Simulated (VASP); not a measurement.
# InGa15As15 (a cell with a defect) in VASP: single point with PBE

Aim: the single point of InGa15As15 (a cell with a defect) with PBE.

Everything below comes from runs of VASP 6.6.1. Logs are shortened: lines on timing, memory, paths and dates and some standing lists are left out, and cuts for length are marked.

### Step 1. The cell of the first run

The cell holds a defect, 31 atoms: a = 9.812 Å, b = 9.812 Å, c = 9.812 Å, α = 109.47°, β = 109.47°, γ = 109.47°.

### Step 2. Single point, PBE

File INCAR:

```
SYSTEM = InGa15As15
ALGO = Normal
EDIFF = 1E-6
ENCUT = 400
GGA = PE
GGA_COMPAT = .False.
ISIF = 2
ISMEAR = -1
LASPH = .True.
LCHARG = .True.
LELF = .True.
LREAL = Auto
LVHAR = .True.
LWAVE = .False.
NBANDS = 162
NELECT = 280.0
NELM = 120
PREC = Accurate
SIGMA = 0.01
```

File KPOINTS:

```
k-points
0
Gamma
  1 1 1
  0 0 0
```

File POSCAR:

```
InGa15As15
1.0
   -5.6649742000      5.6649742000     -5.6649742000
    5.6649742000      5.6649742000      5.6649742000
    5.6649742000     -5.6649742000     -5.6649742000
Ga In As
15 1 15
Direct
    0.0086032864      0.0043621968      0.0021769784
    0.0070982414      0.2526134938      0.7403385419
    0.0031959652      0.4865119259      0.5012217010
    0.0088767862      0.7504926533      0.2548736236
    0.2549358365     -0.0030253827      0.7469498733
    0.2554890333      0.4970860519      0.2518993088
    0.2616334272      0.7547975624      0.0063892865
    0.4997507002      0.0062107127      0.5011107988
    0.4977496966      0.2516931917      0.2551623511
    0.5066328575      0.5022851593     -0.0010456191
    0.5042721546      0.7459415665      0.7498337516
    0.7678440286      0.0126323956      0.2613015304
    0.7561586837      0.2491740863     -0.0040438912
    0.7433413925      0.4976288630      0.7470028398
    0.7573626423      0.7491573029      0.5007246474
    0.1590525362      0.2469095496      0.5003584070
    0.0019993947      0.0034630460      0.7479592487
   -0.0005213666      0.4946879798      0.2525168083
   -0.0025886036      0.7474956291     -0.0015672328
    0.2429084433      0.0047521602      0.5007278073
    0.2412534132      0.2493142485      0.2580275038
    0.2502592695      0.4995659961     -0.0006291322
    0.2480220056      0.7437024843      0.7496324716
    0.5112813110      0.0080724452      0.2572171605
    0.4998690742      0.2498056705      0.0034476553
    0.4833513406      0.4917154886      0.7431416665
    0.5007782341      0.7544940672      0.5008907993
    0.7518117503      0.0006666010      0.0022894936
    0.7548162564      0.2520045792      0.7451722144
    0.7526370705      0.4962952737      0.5010969920
    0.7544212876      0.7554752501      0.2530095851
```

Potentials or basis: VASP PAW PBE potentials, release 64 (Ga_d, In_d, As).

Run with:

```bash
cat potpaw_PBE.64/Ga_d/POTCAR potpaw_PBE.64/In_d/POTCAR potpaw_PBE.64/As/POTCAR > POTCAR
mpirun -np 1 vasp_gam > vasp.out
```

OUTCAR:

```text
SYSTEM = InGa15As15
   EDIFF = 1E-6
   ENCUT = 400
   GGA = PE
   ISIF = 2
   ISMEAR = -1
   LASPH = .True.
   LREAL = Auto
   NELECT = 280.0
   NELM = 120
   PREC = Accurate

 ion  position               nearest neighbor table
   1  0.009  0.004  0.002-  21 2.41  17 2.47  19 2.47  28 2.51
   2  0.007  0.253  0.740-  22 2.45  17 2.46  29 2.49  16 3.17
   3  0.003  0.487  0.501-  23 2.46  18 2.46  30 2.49  16 3.20
   4  0.009  0.750  0.255-  20 2.41  19 2.47  18 2.47  31 2.51
   5  0.255  0.997  0.747-  20 2.41  25 2.47  23 2.47  17 2.51
   6  0.255  0.497  0.252-  21 2.41  27 2.46  22 2.47  18 2.51
   7  0.262  0.755  0.006-  23 2.44  22 2.45  24 2.47  19 2.54
   8  0.500  0.006  0.501-  29 2.44  24 2.44  27 2.47  20 2.51
   9  0.498  0.252  0.255-  30 2.44  24 2.44  25 2.47  21 2.52
  10  0.507  0.502  0.999-  26 2.41  31 2.47  25 2.47  22 2.51
  11  0.504  0.746  0.750-  26 2.41  27 2.46  28 2.47  23 2.51
  12  0.768  0.013  0.261-  28 2.45  31 2.45  24 2.49  16 3.17
  13  0.756  0.249  0.996-  18 2.44  28 2.45  29 2.47  25 2.54
  14  0.743  0.498  0.747-  30 2.44  29 2.44  19 2.47  26 2.52
  15  0.757  0.749  0.501-  17 2.44  31 2.44  30 2.47  27 2.54
  16  0.159  0.247  0.500-  26 2.76  21 2.76  20 2.76  12 3.17   2 3.17   3 3.20
  17  0.002  0.003  0.748-  15 2.44   2 2.46   1 2.47   5 2.51
  18  0.999  0.495  0.253-  13 2.44   3 2.46   4 2.47   6 2.51
  19  0.997  0.747  0.998-   4 2.47  14 2.47   1 2.47   7 2.54
  20  0.243  0.005  0.501-   4 2.41   5 2.41   8 2.51  16 2.76
  21  0.241  0.249  0.258-   1 2.41   6 2.41   9 2.52  16 2.76
  22  0.250  0.500  0.999-   7 2.45   2 2.45   6 2.47  10 2.51
  23  0.248  0.744  0.750-   7 2.44   3 2.46   5 2.47  11 2.51
  24  0.511  0.008  0.257-   8 2.44   9 2.44   7 2.47  12 2.49
  25  0.500  0.250  0.003-   5 2.47   9 2.47  10 2.47  13 2.54
  26  0.483  0.492  0.743-  10 2.41  11 2.41  14 2.52  16 2.76
  27  0.501  0.754  0.501-   6 2.46  11 2.46   8 2.47  15 2.54
  28  0.752  0.001  0.002-  13 2.45  12 2.45  11 2.47   1 2.51
  29  0.755  0.252  0.745-   8 2.44  14 2.44  13 2.47   2 2.49
  30  0.753  0.496  0.501-   9 2.44  14 2.44  15 2.47   3 2.49
  31  0.754  0.755  0.253-  15 2.44  12 2.45  10 2.47   4 2.51

  LATTYP: Found a body centered cubic cell.
 ALAT       =    11.3299484000

  Lattice vectors:

 A1 = (  -5.6649742000,   5.6649742000,  -5.6649742000)
 A2 = (   5.6649742000,   5.6649742000,   5.6649742000)
 A3 = (   5.6649742000,  -5.6649742000,  -5.6649742000)

Analysis of symmetry for initial positions (statically):
=====================================================================
 Subroutine PRICEL returns:
 Original cell was already a primitive cell.

 Routine SETGRP: Setting up the symmetry group for a
 body centered cubic supercell.

 Subroutine GETGRP returns: Found  1 space group operations
 (whereof  1 operations were pure point group operations)
 out of a pool of 48 trial point group operations.

The static configuration has the point symmetry C_1 .

Analysis of symmetry for dynamics (positions and initial velocities):
=====================================================================
 Subroutine PRICEL returns:
 Original cell was already a primitive cell.

 Routine SETGRP: Setting up the symmetry group for a
 body centered cubic supercell.

 Subroutine GETGRP returns: Found  1 space group operations
 (whereof  1 operations were pure point group operations)
 out of a pool of 48 trial point group operations.

The dynamic configuration has the point symmetry C_1 .

 Subroutine INISYM returns: Found  1 space group operations
 (whereof  1 operations are pure point group operations),
 and found     1 'primitive' translations

----------------------------------------------------------------------------------------

                                     Primitive cell

  volume of cell :     727.1999

  direct lattice vectors                    reciprocal lattice vectors
    -5.664974200  5.664974200 -5.664974200     0.000000000  0.088261655 -0.088261655
     5.664974200  5.664974200  5.664974200     0.088261655  0.088261655  0.000000000
     5.664974200 -5.664974200 -5.664974200     0.088261655  0.000000000 -0.088261655

  length of vectors
     9.812023138  9.812023138  9.812023138     0.124820830  0.124820830  0.124820830

  position of ions in fractional coordinates (direct lattice)
     0.008603286  0.004362197  0.002176978
     0.007098241  0.252613494  0.740338542
     0.003195965  0.486511926  0.501221701
     0.008876786  0.750492653  0.254873624
     0.254935837  0.996974617  0.746949873
     0.255489033  0.497086052  0.251899309
[... 23 lines left out ...]
     0.752637071  0.496295274  0.501096992
     0.754421288  0.755475250  0.253009585

  ion indices of the primitive-cell ions
   primitive index   ion index
                 1           1
                 2           2
                 3           3
                 4           4
                 5           5
                 6           6
[... 23 lines left out ...]
                30          30
                31          31

----------------------------------------------------------------------------------------

 KPOINTS: k-points

Automatic generation of k-mesh.
 Grid dimensions read from file:
 generate k-points for:    1    1    1

 Generating k-lattice:

  Cartesian coordinates                     Fractional coordinates (reciprocal lattice)
     0.000000000  0.088261655 -0.088261655     1.000000000  0.000000000  0.000000000
     0.088261655  0.088261655  0.000000000     0.000000000  1.000000000  0.000000000
     0.088261655  0.000000000 -0.088261655     0.000000000  0.000000000  1.000000000

  Length of vectors
     0.124820830  0.124820830  0.124820830

  Shift w.r.t. Gamma in fractional coordinates (k-lattice)
     0.000000000  0.000000000  0.000000000

 Subroutine IBZKPT returns following result:
 ===========================================

 Found      1 irreducible k-points:

 Following reciprocal coordinates:
            Coordinates               Weight
  0.000000  0.000000  0.000000      1.000000
   k-points           NKPTS =      1   k-points in BZ     NKDIM =      1   number of bands    NBANDS=    162
   number of dos      NEDOS =    301   number of ions     NIONS =     31
   total plane-waves  NPLWV = 262144
   dimension x,y,z NGX =    64 NGY =   64 NGZ =   64
   dimension x,y,z NGXF=   128 NGYF=  128 NGZF=  128
   ions per type =              15   1  15
   NGX,Y,Z   is equivalent  to a cutoff of  10.84, 10.84, 10.84 a.u.
   NGXF,Y,Z  is equivalent  to a cutoff of  21.69, 21.69, 21.69 a.u.
 SYSTEM =  InGa15As15
   PREC   = accura    normal or accurate (medium, high low for compatibility)
   ISTART =      0    job   : 0-new  1-cont  2-samecut
   ICHARG =      2    charge: 1-file 2-atom 10-const
   ISPIN  =      1    spin polarized calculation?
   LNONCOLLINEAR =      F non collinear calculations
   LSORBIT =      F    spin-orbit coupling
   LASPH  =      T    aspherical Exc in radial PAW
   ENCUT  =  400.0 eV  29.40 Ry    5.42 a.u.  16.00 16.00 16.00*2*pi/ulx,y,z
   NELM   =    120;   NELMIN=  2; NELMDL= -5     # of ELM steps
   EDIFF  = 0.1E-05   stopping-criterion for ELM
   LREAL  =      T    real-space projection
   EDIFFG = 0.1E-04   stopping-criterion for IOM
   NSW    =      0    number of steps for IOM
   IBRION =     -1    ionic relax: 0-MD 1-quasi-New 2-CG
   NFREE  =      0    steps in history (QN), initial steepest desc. (CG)
   ISIF   =      2    stress and relaxation
   ISYM   =      2    0-nonsym 1-usesym 2-fastsym
   POTIM  = 0.5000    time-step for ionic-motion
   TEBEG  =    0.0;   TEEND  =   0.0 temperature during run
   PSTRESS=    0.0 pullay stress
   NELECT =     280.0000    total number of electrons
   NUPDOWN=      -1.0000    fix difference up-down
   EMIN   =  10.00;   EMAX   =-10.00  energy-range for DOS
   EFERMI =   0.00;   METHOD = LEGACY
   ISMEAR =    -1;   SIGMA  =   0.01  broadening in eV -4-tet -1-fermi 0-gaus
   EFERMI_NEDOS =   21; number of points for ismear=-14 and -15
   IALGO  =     38    algorithm
   IMIX   =      4    mixing-type and parameters
     AMIX     =   0.40;   BMIX     =  1.00
     AMIX_MAG =   1.60;   BMIX_MAG =  1.00
  volume/ion in A,a.u.               =      23.46       158.30
  Fermi-wavevector in a.u.,A,eV,Ry     =   1.190994  2.250652 19.299411  1.418467
  Thomas-Fermi vector in A             =   2.327066
   LORBIT       =      0    0 simple, 1 ext, 2 COOP (PROOUT), +10 PAW based schemes
   GGA     = PE    functional components
   LHFCALC =     F    Hartree Fock is set to
   AEXX    =    0.0000 exact exchange contribution
   IVDW    =     0    specifies the selected vdW correction
   LEPSILON=     F    determine dielectric tensor
   LRPA    =     F    only Hartree local field effects (RPA)
 non-spin polarized calculation
  energy-cutoff  :      400.00
  volume of cell :      727.20
 maximum number of plane-waves:      6558
 NGX is ok and might be reduce to    64
   NGX = 31   NGY = 31   NGZ = 31

 number of electron     279.9999999 magnetization

 Free energy of the ion-electron system (eV)
  ---------------------------------------------------
  ext. energy  EPLUGINS =         0.00000000
  ---------------------------------------------------
  free energy    TOTEN  =      -133.64332943 eV

  energy without entropy =     -133.64325110  energy(sigma->0) =     -133.64329026

 E-fermi :   3.5140     XC(G=0):  -9.3799

 val. band max:        3.4256486310   @ k =   0.0000   0.0000   0.0000
 cond. band min:       3.5992108158   @ k =   0.0000   0.0000   0.0000
 fundamental gap:      0.1735621848
 Fermi energy:         3.5140188202

 k-point     1 :       0.0000    0.0000    0.0000
  band No.  band energies     occupation
      1     -11.2247      2.00000
      2     -11.2157      2.00000
      3     -11.2054      2.00000
      4     -11.2031      2.00000
      5     -11.1975      2.00000
      6     -11.1946      2.00000
[... 144 lines left out ...]
    151       5.7223      0.00000
    152       6.4963      0.00000
 [bands above 152 left out]

------------------------ aborting loop because EDIFF is reached ----------------------------------------

  FORCE on cell =-STRESS in cart. coord.  units (eV):
  Direction    XX          YY          ZZ          XY          YZ          ZX
  --------------------------------------------------------------------------------------
  -------------------------------------------------------------------------------------
  Total      -19.4344419    -18.7645748    -19.3112601      5.7078603      5.6237164     -6.2754446
  in kB      -42.8182444    -41.3423834    -42.5468483     12.5756406     12.3902535    -13.8261505
  external PRESSURE =     -42.2358253 kB  Pullay stress =       0.0000000 kB

 VOLUME and BASIS-vectors are now :
 -----------------------------------------------------------------------------
  energy-cutoff  :      400.00
  volume of cell :      727.20
      direct lattice vectors                 reciprocal lattice vectors
    -5.664974200  5.664974200 -5.664974200     0.000000000  0.088261655 -0.088261655
     5.664974200  5.664974200  5.664974200     0.088261655  0.088261655  0.000000000
     5.664974200 -5.664974200 -5.664974200     0.088261655  0.000000000 -0.088261655

 POSITION                                       TOTAL-FORCE (eV/Angst)
 -----------------------------------------------------------------------------------
     -0.01169      0.06112     -0.03636        -0.010069      0.005615     -0.005601
      5.58484     -2.72274     -2.80316         0.000586     -0.000962      0.003020
      5.57738     -0.06523     -0.10144         0.004709      0.000207      0.004627
      5.64509      2.85796      2.75738        -0.007285      0.001984     -0.003454
      8.43508      2.86059     -0.02782        -0.003507      0.003561     -0.007871
      2.79564      2.83632     -0.05836        -0.009780      0.009311      0.002582
[... 23 lines left out ...]
      1.38653      4.23647     -4.29087         0.006128     -0.003692     -0.000924
      1.43926      7.12023     -1.42732         0.001447      0.006829      0.000874
 -----------------------------------------------------------------------------------
    total drift:                               -0.031396     -0.000546     -0.025906

  FREE ENERGIE OF THE ION-ELECTRON SYSTEM (eV)
  ---------------------------------------------------
  free  energy   TOTEN  =      -133.6433294265 eV

  energy  without entropy=     -133.6432511031  energy(sigma->0) =     -133.64329026
```

Run time: 2.8 min. Hardware: 1 thread of Intel Xeon (Emerald Rapids), shared host; peak memory 0.59 GiB.

Results:

- Free energy: -133.6433 eV
- Largest force: 0.018 eV/Å

Forces on the atoms (eV/Å):
```
Ga  -0.010  0.006 -0.006
Ga   0.001 -0.001  0.003
Ga   0.005  0.000  0.005
Ga  -0.007  0.002 -0.003
Ga  -0.004  0.004 -0.008
Ga  -0.010  0.009  0.003
Ga   0.001  0.001  0.004
Ga  -0.003 -0.008 -0.001
Ga   0.000 -0.002  0.004
Ga  -0.006  0.006 -0.010
Ga   0.000  0.011 -0.009
Ga   0.004 -0.001  0.001
Ga   0.004  0.000  0.000
Ga   0.003 -0.002  0.002
Ga   0.002 -0.001  0.003
In  -0.004  0.007 -0.005
As   0.005  0.004  0.003
As   0.001 -0.008 -0.007
As   0.000 -0.008  0.002
As   0.010  0.011  0.010
As   0.006 -0.009  0.000
As  -0.015  0.005  0.004
As   0.001 -0.009  0.001
As  -0.006 -0.010  0.005
As   0.007 -0.007 -0.007
As  -0.008 -0.006  0.003
As   0.011  0.006  0.008
As   0.005  0.000 -0.006
As   0.001 -0.004  0.001
As   0.006 -0.004 -0.001
As   0.001  0.007  0.001
```

Caveat: the k points lie up to 0.78 Å⁻¹ apart; the cell carries a net charge on a neutralising background, which shifts energy and pressure; the cell is charged against a uniform background, so pressure and absolute levels hang on convention; spin-orbit coupling is left out, which moves the levels of the heavy elements.
